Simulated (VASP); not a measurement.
# CsFe2As2 (I4/mmm) in VASP: equation of state

Aim: energy against volume of CsFe2As2 in PBE, for its equilibrium volume and stiffness.

Program: VASP 6.6.1. These are calculated values, not measurements. Logs are shortened: lines on timing, memory, paths and dates and some standing lists are left out, and cuts for length are marked.

**1. The crystal as given**

It takes space group I4/mmm (No. 139, tetragonal). Conventional cell: a = 3.672 Å, b = 3.672 Å, c = 16.013 Å, α = 90.00°, β = 90.00°, γ = 90.00°. Cs (site symmetry 4/mmm) is surrounded by 8 As at 3.60 Å and 4 Cs at 3.67 Å. As (site symmetry 4mm) is surrounded by 4 Fe at 2.38 Å. Around Fe (site symmetry -4m2) lie 4 As at 2.38 Å and 4 Fe at 2.60 Å.

The cell is a database's computed one.

**2. Equation of state, PBE, collinear spin, ferromagnetic start, 20.29 Å³/atom (volume scaled by 0.94)**

Input file INCAR:

```
ALGO     = Normal         # electronic algorithm
EDIFF    = 1E-7           # SCF threshold, eV
ENCUT    = 520            # plane-wave cutoff, eV
GGA      = PE             # functional
ISIF     = 2              # what is computed and relaxed
ISMEAR   = -1             # smearing method
ISPIN    = 2              # spin polarisation
LASPH    = True           # aspherical terms in the spheres
LCHARG   = False          # write CHGCAR
LMAXMIX  = 4              # l up to which the mixer works
LORBIT   = 11             # projections on sites
LREAL    = False          # projectors in reciprocal space
LWAVE    = False          # write WAVECAR
MAGMOM   = 0 0 0 3 3      # initial moments
NBANDS   = 30             # bands
NELM     = 150            # most SCF steps
PREC     = Accurate       # precision mode
SIGMA    = 0.05           # smearing width, eV
```

Input file KPOINTS:

```
k-points
0
Gamma
  10 10 10
```

Input file POSCAR:

```
CsFe2As2
1.0
   -1.7983592057      1.7983592057      7.8429995136
    1.7983592057     -1.7983592057      7.8429995136
    1.7983592057      1.7983592057     -7.8429995136
Cs As Fe
1 2 2
Direct
    0.0000000000      0.0000000000      0.0000000000
    0.3443678800      0.3443678800      0.0000000000
    0.6556321200      0.6556321200      0.0000000000
    0.2500000000      0.7500000000      0.5000000000
    0.7500000000      0.2500000000      0.5000000000
```

Potentials or basis: VASP PAW PBE potentials, release 64 (Cs_sv, As, Fe).

Started as:

```bash
$ cat potpaw_PBE.64/Cs_sv/POTCAR potpaw_PBE.64/As/POTCAR potpaw_PBE.64/Fe/POTCAR > POTCAR
$ mpirun -np 1 vasp_std > vasp.out
```

OUTCAR:

```text
EDIFF = 1E-7
   ENCUT = 520
   GGA = PE
   ISIF = 2
   ISMEAR = -1
   ISPIN = 2
   LASPH = True
   LORBIT = 11
   LREAL = False
   NELM = 150
   PREC = Accurate

 Found    102 irreducible k-points:

 Following reciprocal coordinates:
            Coordinates               Weight
  0.000000  0.000000  0.000000      1.000000
  0.100000 -0.000000  0.000000      8.000000
  0.200000 -0.000000  0.000000      8.000000
  0.300000  0.000000  0.000000      8.000000
  0.400000 -0.000000  0.000000      8.000000
  0.500000 -0.000000  0.000000      4.000000
   k-points           NKPTS =    102   k-points in BZ     NKDIM =    102   number of bands    NBANDS=     30
   number of dos      NEDOS =    301   number of ions     NIONS =      5
   total plane-waves  NPLWV = 262144
   dimension x,y,z NGX =    64 NGY =   64 NGZ =   64
   dimension x,y,z NGXF=   128 NGYF=  128 NGZF=  128
   ions per type =               1   2   2
   NGX,Y,Z   is equivalent  to a cutoff of  12.90, 12.90, 12.90 a.u.
   NGXF,Y,Z  is equivalent  to a cutoff of  25.81, 25.81, 25.81 a.u.
 SYSTEM =  unknown system
   PREC   = accura    normal or accurate (medium, high low for compatibility)
   ISTART =      0    job   : 0-new  1-cont  2-samecut
   ICHARG =      2    charge: 1-file 2-atom 10-const
   ISPIN  =      2    spin polarized calculation?
   LNONCOLLINEAR =      F non collinear calculations
   LSORBIT =      F    spin-orbit coupling
   LASPH  =      T    aspherical Exc in radial PAW
   ENCUT  =  520.0 eV  38.22 Ry    6.18 a.u.  15.33 15.33 15.33*2*pi/ulx,y,z
   NELM   =    150;   NELMIN=  2; NELMDL= -5     # of ELM steps
   EDIFF  = 0.1E-06   stopping-criterion for ELM
   LREAL  =      F    real-space projection
   EDIFFG = 0.1E-05   stopping-criterion for IOM
   NSW    =      0    number of steps for IOM
   IBRION =     -1    ionic relax: 0-MD 1-quasi-New 2-CG
   NFREE  =      0    steps in history (QN), initial steepest desc. (CG)
   ISIF   =      2    stress and relaxation
   ISYM   =      2    0-nonsym 1-usesym 2-fastsym
   POTIM  = 0.5000    time-step for ionic-motion
   TEBEG  =    0.0;   TEEND  =   0.0 temperature during run
   PSTRESS=    0.0 pullay stress
   NELECT =      35.0000    total number of electrons
   NUPDOWN=      -1.0000    fix difference up-down
   EMIN   =  10.00;   EMAX   =-10.00  energy-range for DOS
   EFERMI =   0.00;   METHOD = LEGACY
   ISMEAR =    -1;   SIGMA  =   0.05  broadening in eV -4-tet -1-fermi 0-gaus
   EFERMI_NEDOS =   21; number of points for ismear=-14 and -15
   IALGO  =     38    algorithm
   IMIX   =      4    mixing-type and parameters
     AMIX     =   0.40;   BMIX     =  1.00
     AMIX_MAG =   1.60;   BMIX_MAG =  1.00
  volume/ion in A,a.u.               =      20.29       136.94
  Fermi-wavevector in a.u.,A,eV,Ry     =   1.148151  2.169692 17.935902  1.318252
  Thomas-Fermi vector in A             =   2.284828
   LORBIT       =     11    0 simple, 1 ext, 2 COOP (PROOUT), +10 PAW based schemes
   GGA     = PE    functional components
   LHFCALC =     F    Hartree Fock is set to
   AEXX    =    0.0000 exact exchange contribution
   IVDW    =     0    specifies the selected vdW correction
   LEPSILON=     F    determine dielectric tensor
   LRPA    =     F    only Hartree local field effects (RPA)
 spin polarized calculation
  energy-cutoff  :      520.00
  volume of cell :      101.46
 maximum number of plane-waves:      2758
 NGX is ok and might be reduce to    64
   NGX = 31   NGY = 31   NGZ = 31

 number of electron      35.0000000 magnetization       1.8321779

 Free energy of the ion-electron system (eV)
  ---------------------------------------------------
  ext. energy  EPLUGINS =         0.00000000
  ---------------------------------------------------
  free energy    TOTEN  =       -27.88702968 eV

  energy without entropy =      -27.85629247  energy(sigma->0) =      -27.87166107

 E-fermi :   4.9347     XC(G=0): -10.3906

 val. band max:        4.9297337561   @ k =   0.2000   0.2000   0.2000
 cond. band min:       4.9379391582   @ k =   0.4000   0.3000   0.1000
 fundamental gap:      0.0082054021
 Fermi energy:         4.9347163636

 spin component 1

 k-point     1 :       0.0000    0.0000    0.0000
  band No.  band energies     occupation
      1     -17.9729      1.00000
      2      -7.4808      1.00000
      3      -6.8227      1.00000
      4      -4.1879      1.00000
      5      -3.7540      1.00000
      6      -3.7540      1.00000
[... 21 lines left out ...]
     28      11.2439      0.00000
     29      11.2844      0.00000

 k-point     2 :       0.1000   -0.0000    0.0000
  band No.  band energies     occupation
      1     -17.9465      1.00000
      2      -7.4210      1.00000
      3      -6.7449      1.00000
      4      -4.2125      1.00000
      5      -4.0224      1.00000
      6      -3.7295      1.00000
[... 21 lines left out ...]
     28      11.4744      0.00000
     29      11.8092      0.00000

 k-point     3 :       0.2000   -0.0000    0.0000
  band No.  band energies     occupation
      1     -17.8756      1.00000
      2      -7.2492      1.00000
      3      -6.5474      1.00000
      4      -4.6153      1.00000
      5      -4.2789      1.00000
      6      -3.6640      1.00000
[... 21 lines left out ...]
     28      11.7609      0.00000
     29      12.4886      0.00000

 k-point     4 :       0.3000    0.0000    0.0000
  band No.  band energies     occupation
      1     -17.7850      1.00000
      2      -7.0056      1.00000
      3      -6.3513      1.00000
      4      -5.1196      1.00000
      5      -4.4113      1.00000
      6      -3.5806      1.00000
[... 21 lines left out ...]
     28      11.5733      0.00000
     29      12.1755      0.00000

 k-point     5 :       0.4000   -0.0000    0.0000
  band No.  band energies     occupation
      1     -17.7090      1.00000
      2      -6.8182      1.00000
      3      -6.2708      1.00000
      4      -5.2973      1.00000
      5      -4.5591      1.00000
      6      -3.5110      1.00000
[... 21 lines left out ...]
     28      11.9043      0.00000
     29      12.0127      0.00000

 k-point     6 :       0.5000   -0.0000    0.0000
  band No.  band energies     occupation
      1     -17.6793      1.00000
      2      -6.7873      1.00000
      3      -6.2188      1.00000
      4      -5.3188      1.00000
      5      -4.6194      1.00000
      6      -3.4838      1.00000
[... 21 lines left out ...]
     28      11.8114      0.00000
     29      11.8924      0.00000

 [... further k-points ...]

 spin component 2

 k-point     1 :       0.0000    0.0000    0.0000
  band No.  band energies     occupation
      1     -17.9830      1.00000
      2      -7.5388      1.00000
      3      -6.8976      1.00000
      4      -4.1893      1.00000
      5      -3.7630      1.00000
      6      -3.7630      1.00000
[... 21 lines left out ...]
     28      11.2631      0.00000
     29      11.4497      0.00000

 k-point     2 :       0.1000   -0.0000    0.0000
  band No.  band energies     occupation
      1     -17.9565      1.00000
      2      -7.4801      1.00000
      3      -6.8194      1.00000
      4      -4.2156      1.00000
      5      -4.0323      1.00000
      6      -3.7384      1.00000
[... 21 lines left out ...]
     28      11.6915      0.00000
     29      11.9699      0.00000

 k-point     3 :       0.2000   -0.0000    0.0000
  band No.  band energies     occupation
      1     -17.8855      1.00000
      2      -7.3110      1.00000
      3      -6.6211      1.00000
      4      -4.6268      1.00000
      5      -4.2858      1.00000
      6      -3.6726      1.00000
[... 21 lines left out ...]
     28      11.8579      0.00000
     29      12.4999      0.00000

 k-point     4 :       0.3000    0.0000    0.0000
  band No.  band energies     occupation
      1     -17.7946      1.00000
      2      -7.0701      1.00000
      3      -6.4228      1.00000
      4      -5.1333      1.00000
      5      -4.4231      1.00000
      6      -3.5887      1.00000
[... 21 lines left out ...]
     28      11.6512      0.00000
     29      12.1899      0.00000

 k-point     5 :       0.4000   -0.0000    0.0000
  band No.  band energies     occupation
      1     -17.7184      1.00000
      2      -6.8810      1.00000
      3      -6.3388      1.00000
      4      -5.3182      1.00000
      5      -4.5739      1.00000
      6      -3.5187      1.00000
[... 21 lines left out ...]
     28      12.0166      0.00000
     29      12.0419      0.00000

 k-point     6 :       0.5000   -0.0000    0.0000
  band No.  band energies     occupation
      1     -17.6886      1.00000
      2      -6.8458      1.00000
      3      -6.2893      1.00000
      4      -5.3422      1.00000
      5      -4.6349      1.00000
      6      -3.4914      1.00000
[... 21 lines left out ...]
     28      11.8985      0.00000
     29      11.9524      0.00000

 [... further k-points ...]

 [bands above 29 left out]

------------------------ aborting loop because EDIFF is reached ----------------------------------------

  FORCE on cell =-STRESS in cart. coord.  units (eV):
  Direction    XX          YY          ZZ          XY          YZ          ZX
  --------------------------------------------------------------------------------------
  -------------------------------------------------------------------------------------
  Total        4.3418718      4.3418718      1.9145003      0.0000000     -0.0000000     -0.0000000
  in kB       68.5634270     68.5634270     30.2322838      0.0000000     -0.0000000     -0.0000000
  external PRESSURE =      55.7863792 kB  Pullay stress =       0.0000000 kB

 VOLUME and BASIS-vectors are now :
 -----------------------------------------------------------------------------
  energy-cutoff  :      520.00
  volume of cell :      101.46
      direct lattice vectors                 reciprocal lattice vectors
    -1.798359206  1.798359206  7.842999514     0.000000000  0.278031218  0.063751120
     1.798359206 -1.798359206  7.842999514     0.278031218  0.000000000  0.063751120
     1.798359206  1.798359206 -7.842999514     0.278031218  0.278031218  0.000000000

 POSITION                                       TOTAL-FORCE (eV/Angst)
 -----------------------------------------------------------------------------------
      0.00000      0.00000      0.00000         0.000000      0.000000     -0.000000
      0.00000      0.00000      5.40175         0.000000      0.000000      0.079294
      0.00000      0.00000     10.28424        -0.000000     -0.000000     -0.079294
      1.79836     -0.00000      3.92150         0.000000      0.000000      0.000000
     -0.00000      1.79836      3.92150         0.000000      0.000000     -0.000000
 -----------------------------------------------------------------------------------
    total drift:                               -0.000000     -0.000000     -0.000000

  FREE ENERGIE OF THE ION-ELECTRON SYSTEM (eV)
  ---------------------------------------------------
  free  energy   TOTEN  =       -27.8870296762 eV

  energy  without entropy=      -27.8562924653  energy(sigma->0) =      -27.87166107

 total charge

# of ion       s       p       d       tot
------------------------------------------
    1        1.839   4.685   0.086   6.610
    2        1.231   1.574   0.068   2.873
    3        1.231   1.574   0.068   2.873
    4        0.450   0.555   6.422   7.427
    5        0.450   0.555   6.422   7.427
--------------------------------------------------
tot          5.200   8.942  13.068  27.210

 magnetization (x)

# of ion       s       p       d       tot
------------------------------------------
    1       -0.002  -0.007  -0.002  -0.012
    2       -0.002  -0.090   0.001  -0.090
    3       -0.002  -0.090   0.001  -0.090
    4        0.005   0.001   1.062   1.068
    5        0.005   0.001   1.062   1.068
--------------------------------------------------
tot          0.005  -0.184   2.124   1.944
```

Run time: 25 min. Hardware: 1 thread of Intel Xeon 6975P-C (Granite Rapids), shared host; peak memory 1.1 GiB.

Results:

| Quantity | Value |
| --- | --- |
| Free energy | -27.8870 eV |
| Pressure | 5.6 GPa |
| Largest force | 0.079 eV/Å |
| Band gap on the k mesh | none (metal or under the smearing width) |
| Net moment | 1.83 μB per cell |
| Site moments | Cs -0.01; As -0.09; Fe +1.07 μB |
| Valence electrons inside the program's atomic spheres | Cs 6.61; As 2.87; Fe 7.43 |

Caveat: only a ferromagnetic start was run, and an antiferromagnetic order may lie lower in energy.

**3. Equation of state, PBE, collinear spin, ferromagnetic start, 20.72 Å³/atom (volume scaled by 0.96)**

Input file INCAR:

```
ALGO = Normal
EDIFF = 1E-7
ENCUT = 520
GGA = PE
ISIF = 2
ISMEAR = -1
ISPIN = 2
LASPH = True
LCHARG = False
LMAXMIX = 4
LORBIT = 11
LREAL = False
LWAVE = False
MAGMOM = 0 0 0 3 3
NBANDS = 30
NELM = 100
PREC = Accurate
SIGMA = 0.05
```

KPOINTS is that of step 2.

POSCAR: that of step 2 with these lines changed.

```diff
@@ -2,5 +2,5 @@
 1.0
-   -1.7983592057      1.7983592057      7.8429995136
-    1.7983592057     -1.7983592057      7.8429995136
-    1.7983592057      1.7983592057     -7.8429995136
+   -1.8110241245      1.8110241245      7.8982337244
+    1.8110241245     -1.8110241245      7.8982337244
+    1.8110241245      1.8110241245     -7.8982337244
 Cs As Fe
```

Potentials or basis: VASP PAW PBE potentials, release 64 (Cs_sv, As, Fe).

Started as:

```bash
$ cat potpaw_PBE.64/Cs_sv/POTCAR potpaw_PBE.64/As/POTCAR potpaw_PBE.64/Fe/POTCAR > POTCAR
$ mpirun -np 1 vasp_std > vasp.out
```

It took 25 min on 1 thread of Intel Xeon 6975P-C (Granite Rapids), shared host; peak memory 1.1 GiB.

The run converged. Its results:

```
Free energy                                           : -27.9480 eV
Pressure                                              : 3.5 GPa
Largest force                                         : 0.154 eV/Å
Band gap on the k mesh                                : none (metal or under the smearing width)
Net moment                                            : 1.89 μB per cell
Site moments                                          : Cs -0.01; As -0.09; Fe +1.10 μB
Valence electrons inside the program's atomic spheres : Cs 6.61; As 2.86; Fe 7.38
```

Caveat: only a ferromagnetic start was run, and an antiferromagnetic order may lie lower in energy.

**4. Equation of state, PBE, collinear spin, ferromagnetic start, 21.16 Å³/atom (volume scaled by 0.98)**

Input file INCAR:

```
SYSTEM = CsFe2As2
  PREC = Accurate
  ENCUT = 520
  EDIFF = 1E-7
  ISMEAR = -1
  SIGMA = 0.05
  LREAL = .FALSE.
  LASPH = .TRUE.
  NELM = 100
  ALGO = Normal
  ISIF = 2
  LWAVE = .FALSE.
  LCHARG = .FALSE.
  ISPIN = 2
  MAGMOM = 0 0 0 3 3
  LORBIT = 11
  LMAXMIX = 4
  GGA = PE
  NBANDS = 30
```

Input file KPOINTS:

```
regular mesh
0
G
  10 10 10
  0 0 0
```

POSCAR: that of step 3 with these lines changed.

```diff
@@ -2,5 +2,5 @@
 1.0
-   -1.8110241245      1.8110241245      7.8982337244
-    1.8110241245     -1.8110241245      7.8982337244
-    1.8110241245      1.8110241245     -7.8982337244
+   -1.8235143407      1.8235143407      7.9527060231
+    1.8235143407     -1.8235143407      7.9527060231
+    1.8235143407      1.8235143407     -7.9527060231
 Cs As Fe
```

Started as:

```bash
$ cat potpaw_PBE.64/Cs_sv/POTCAR potpaw_PBE.64/As/POTCAR potpaw_PBE.64/Fe/POTCAR > POTCAR
$ mpirun -np 1 vasp_std > vasp.out
```

It took 26 min on 1 thread of Intel Xeon 6975P-C (Granite Rapids), shared host; peak memory 1.1 GiB.

Results (log left out):

| Item | Value |
| --- | --- |
| Free energy | -27.9827 eV |
| Pressure | 1.7 GPa |
| Largest force | 0.356 eV/Å |
| Band gap on the k mesh | none (metal or under the smearing width) |
| Net moment | 1.97 μB per cell |
| Site moments | Cs -0.01; As -0.10; Fe +1.15 μB |
| Valence electrons inside the program's atomic spheres | Cs 6.60; As 2.84; Fe 7.33 |

Caveat: only a ferromagnetic start was run, and an antiferromagnetic order may lie lower in energy.

[end of part 1 of 2]
